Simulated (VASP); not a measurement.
# W (Im-3m) in VASP: further runs, part 2 of 2

VASP 6.6.1.

### 5 Single point, PBE (a relaxed cell with its volume scaled by 1.09)

INCAR reads:

```
SYSTEM = W
PREC = Accurate
ENCUT = 520
EDIFF = 1E-7
ISMEAR = 0
SIGMA = 0.1
LREAL = .False.
LASPH = .True.
NELM = 80
ALGO = Normal
ISIF = 2
LWAVE = .False.
LCHARG = .False.
GGA = PE
```

KPOINTS reads:

```
Automatic mesh
0
Gamma
  6 6 6
  0 0 0
```

POSCAR reads:

```
W                                       
1.0
   -1.6358464891      1.6358464891      1.6358464891
    1.6358464891     -1.6358464891      1.6358464891
    1.6358464891      1.6358464891     -1.6358464891
  W             
     1
Direct
     0.0000000000000000    0.0000000000000000    0.0000000000000000
```

Potentials or basis: VASP PAW PBE potentials, release 64 (W_sv).

Command:

```bash
$ cat potpaw_PBE.64/W_sv/POTCAR > POTCAR
$ mpirun -np 1 vasp_std > vasp.out
```

OUTCAR:

```text
SYSTEM = W
   PREC = Accurate
   ENCUT = 520
   EDIFF = 1E-7
   ISMEAR = 0
   LREAL = .False.
   LASPH = .True.
   NELM = 80
   ISIF = 2
   GGA = PE

 ion  position               nearest neighbor table
   1  0.000  0.000  0.000-

  LATTYP: Found a body centered cubic cell.
 ALAT       =     3.2716929782

  Lattice vectors:

 A1 = (  -1.6358464891,   1.6358464891,   1.6358464891)
 A2 = (   1.6358464891,  -1.6358464891,   1.6358464891)
 A3 = (   1.6358464891,   1.6358464891,  -1.6358464891)

Analysis of symmetry for initial positions (statically):
=====================================================================
 Subroutine PRICEL returns:
 Original cell was already a primitive cell.

 Routine SETGRP: Setting up the symmetry group for a
 body centered cubic supercell.

 Subroutine GETGRP returns: Found 48 space group operations
 (whereof 48 operations were pure point group operations)
 out of a pool of 48 trial point group operations.

The static configuration has the point symmetry O_h .
[... 156 lines left out ...]
 fundamental gap:      0.2806507627
 Fermi energy:        10.2540523569

 k-point     1 :       0.0000    0.0000    0.0000
  band No.  band energies     occupation
      1     -64.2026      2.00000
      2     -27.8942      2.00000
      3     -27.8942      2.00000
      4     -27.8942      2.00000
      5       0.9780      2.00000
      6       9.0103      2.00000
      7       9.0103      2.00000
      8       9.0103      2.00000
      9      12.1108      0.00000
     10      12.1108      0.00000
     11      24.3319      0.00000
[... 197 lines left out ...]
 k-point    16 :       0.5000    0.5000    0.5000
  band No.  band energies     occupation
      1     -64.0518      2.00000
      2     -28.5514      2.00000
      3     -28.5514      2.00000
      4     -28.5514      2.00000
      5       4.9882      2.00000
      6       4.9882      2.00000
      7      14.5777      0.00000
      8      14.5777      0.00000
      9      14.5777      0.00000
     10      17.5595      0.00000
     11      17.5595      0.00000

------------------------ aborting loop because EDIFF is reached ----------------------------------------

  FORCE on cell =-STRESS in cart. coord.  units (eV):
  Direction    XX          YY          ZZ          XY          YZ          ZX
  --------------------------------------------------------------------------------------
  -------------------------------------------------------------------------------------
  Total       -2.4010890     -2.4010890     -2.4010890     -0.0000000     -0.0000000      0.0000000
  in kB     -219.7005870   -219.7005870   -219.7005870     -0.0000000     -0.0000000      0.0000000
  external PRESSURE =    -219.7005870 kB  Pullay stress =       0.0000000 kB

 VOLUME and BASIS-vectors are now :
 -----------------------------------------------------------------------------
  energy-cutoff  :      520.00
  volume of cell :       17.51
      direct lattice vectors                 reciprocal lattice vectors
    -1.635846489  1.635846489  1.635846489     0.000000000  0.305652152  0.305652152
     1.635846489 -1.635846489  1.635846489     0.305652152  0.000000000  0.305652152
     1.635846489  1.635846489 -1.635846489     0.305652152  0.305652152  0.000000000

 POSITION                                       TOTAL-FORCE (eV/Angst)
 -----------------------------------------------------------------------------------
      0.00000      0.00000      0.00000        -0.000000     -0.000000      0.000000
 -----------------------------------------------------------------------------------
    total drift:                               -0.000000      0.000000      0.000000

  FREE ENERGIE OF THE ION-ELECTRON SYSTEM (eV)
  ---------------------------------------------------
  free  energy   TOTEN  =       -12.8943568292 eV

  energy  without entropy=      -12.8929591658  energy(sigma->0) =      -12.89365800
```

OSZICAR:

```text
N       E                     dE             d eps       ncg     rms          rms(c)
DAV:   1     0.791642555511E+02    0.79164E+02   -0.82787E+03   352   0.146E+03
DAV:   2    -0.118533025505E+02   -0.91018E+02   -0.88614E+02   394   0.328E+02
DAV:   3    -0.135709775316E+02   -0.17177E+01   -0.17097E+01   397   0.445E+01
DAV:   4    -0.135789830503E+02   -0.80055E-02   -0.80035E-02   382   0.360E+00
DAV:   5    -0.135790598991E+02   -0.76849E-04   -0.76847E-04   400   0.343E-01    0.174E+01
DAV:   6    -0.130179577628E+02    0.56110E+00   -0.72971E-01   361   0.109E+01    0.627E+00
DAV:   7    -0.128974956097E+02    0.12046E+00   -0.33571E-01   373   0.691E+00    0.829E-01
DAV:   8    -0.128947647145E+02    0.27309E-02   -0.65245E-03   358   0.119E+00    0.239E-01
DAV:   9    -0.128943641525E+02    0.40056E-03   -0.61444E-04   370   0.306E-01    0.313E-02
DAV:  10    -0.128943574883E+02    0.66641E-05   -0.23908E-05   376   0.662E-02    0.151E-02
DAV:  11    -0.128943569104E+02    0.57790E-06   -0.47268E-07   370   0.888E-03    0.999E-04
DAV:  12    -0.128943568292E+02    0.81228E-07   -0.34347E-08   212   0.252E-03
   1 F= -.12894357E+02 E0= -.12893658E+02  d E =-.139766E-02
```

stdout:

```text
POSCAR found type information on POSCAR W
 POSCAR found :  1 types and       1 ions
 scaLAPACK will be used
 LDA part: xc-table for (Slater+PW92), standard interpolation
 POSCAR, INCAR and KPOINTS ok, starting setup
 FFT: planning ... GRIDC
 FFT: planning ... GRID_SOFT
 FFT: planning ... GRID
 WAVECAR not read
 entering main loop
```

It used 3.7 s of CPU time on 1 thread of Intel(R) Xeon(R) Platinum 8559C (Emerald Rapids), with other jobs on the host, which was overloaded at the time.

Results:

```
Free energy            : -12.8944 eV
Pressure               : -22.0 GPa
Band gap on the k mesh : none (metal or under the smearing width)
```

Caveat: the k mesh is coarse (spacing up to 0.45 Å⁻¹), so the values aren't converged; so large a pressure means that the cell lies far from this level's equilibrium, or that cutoff or potentials fall short.

### 6 The runs side by side

```tsv
cell	gap on the mesh (eV)	pressure (GPa)
a relaxed cell with its volume scaled by 0.94	none	21.8
a relaxed cell with its volume scaled by 1.06	none	-15.8
a relaxed cell with its volume scaled by 0.91	none	35.6
a relaxed cell with its volume scaled by 1.09	none	-22.0
```

Alike in all rows: task single point; level PBE; potentials or basis VASP PAW PBE potentials, release 64 (W_sv); no spin polarisation; k mesh 6 × 6 × 6; cutoff (eV) 520; smearing gaussian 0.1 eV; the mesh is coarse, so values aren't converged.

Caveats: all runs use coarse meshes; so large a pressure means that the cell lies far from this level's equilibrium, or that cutoff or potentials fall short (some runs); the pressure on the cell as given is tens of GPa (some runs).

Absolute energies hang on the potentials; compare differences alone.
